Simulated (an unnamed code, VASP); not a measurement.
**Al3Pd in VASP and in the unnamed code**

File INCAR:

```
SYSTEM = Al3Pd
PREC     = Accurate       ! precision mode
ENCUT    = 520            ! plane-wave cutoff, eV
EDIFF    = 1E-6           ! SCF threshold, eV
ISMEAR   = 1              ! smearing method
SIGMA    = 0.1            ! smearing width, eV
LREAL    = .False.        ! projectors in reciprocal space
LASPH    = .True.         ! aspherical terms in the spheres
NELM     = 60             ! most SCF steps
ALGO     = Normal         ! electronic algorithm
ISIF     = 2              ! what is computed and relaxed
LWAVE    = .False.        ! write WAVECAR
LCHARG   = .False.        ! write CHGCAR
GGA      = PS             ! functional
NBANDS   = 18             ! bands
```

KPOINTS

```
regular mesh
0
Gamma
  4 4 4
  0 0 0
```

The input POSCAR:

```
Al3Pd
1.0
    3.9022800000      0.0268200000     -0.0140200000
    0.0268200000      3.9178300000      0.0067400000
   -0.0140200000      0.0067400000      3.9476800000
Al Pd
3 1
Direct
    0.9833800000      0.4810900000      0.4730200000
    0.4706800000      0.9964500000      0.5086200000
    0.5171212203      0.5573562806      0.9528077898
    0.0111900000      0.9991600000      0.0361700000
```

Input for the unnamed code:

```yaml
crystal:
  lattice:
    - [3.90228, 0.02682, -0.01402]
    - [0.02682, 3.91783, 0.00674]
    - [-0.01402, 0.00674, 3.94768]
  atoms:
    - { symbol: Al, position: [0.98338, 0.48109, 0.47302] }
    - { symbol: Al, position: [0.47068, 0.99645, 0.50862] }
    - { symbol: Al, position: [0.5171212203038904, 0.5573562805860133, 0.9528077897847624] }
    - { symbol: Pd, position: [0.01119, 0.99916, 0.03617] }
basis:
  ecutwfc: 540.0
  xc_grid: 2
kpoints:
  mp_grid:
    grid: [4, 4, 4]
hamiltonian:
  xc: pbesol
scf:
  convergence:
    dr2_threshold: 1.0e-09
  occupations:
    method: methfessel_paxton
    width: 0.1
output:
  forces: true
  stress: true
```

The cell comes from a database or a generator and needn't be the stable form of this composition.

Alike in both runs: task single point; functional PBEsol; k mesh 4 × 4 × 4; occupations methfessel-paxton of order 1, width 0.1 eV; no spin polarisation.

|  | VASP | unnamed code |
| --- | --- | --- |
| version | VASP 6.6.1 | unnamed code |
| potentials or method | VASP PAW PBE potentials, release 64 (Al, Pd) | plane waves, PAW |
| plane-wave cutoff (eV) | 520 | 540 |
| valence electrons in the cell | 19 | 27 |

The unnamed code gave:

* pressure (GPa): 4.0
* largest component of the traceless stress (GPa): 2.49
* rms of the force components (eV/Å): 0.642

Problem. What did VASP give for the same quantities?

Solution. Pressure (GPa): 4.1; largest component of the traceless stress (GPa): 2.49; rms of the force components (eV/Å): 0.646.

Atom by atom the forces differ by 0.004 eV/Å (rms over components). The two sets of potentials don't hold the same shells in valence. The unnamed code warned: «stress_scf_threshold_loose».

Caveats: the k mesh is coarse (spacing up to 0.40 Å⁻¹), so the values aren't converged; the PAW data sets were made with another functional, which shifts forces and pressure a little (VASP).
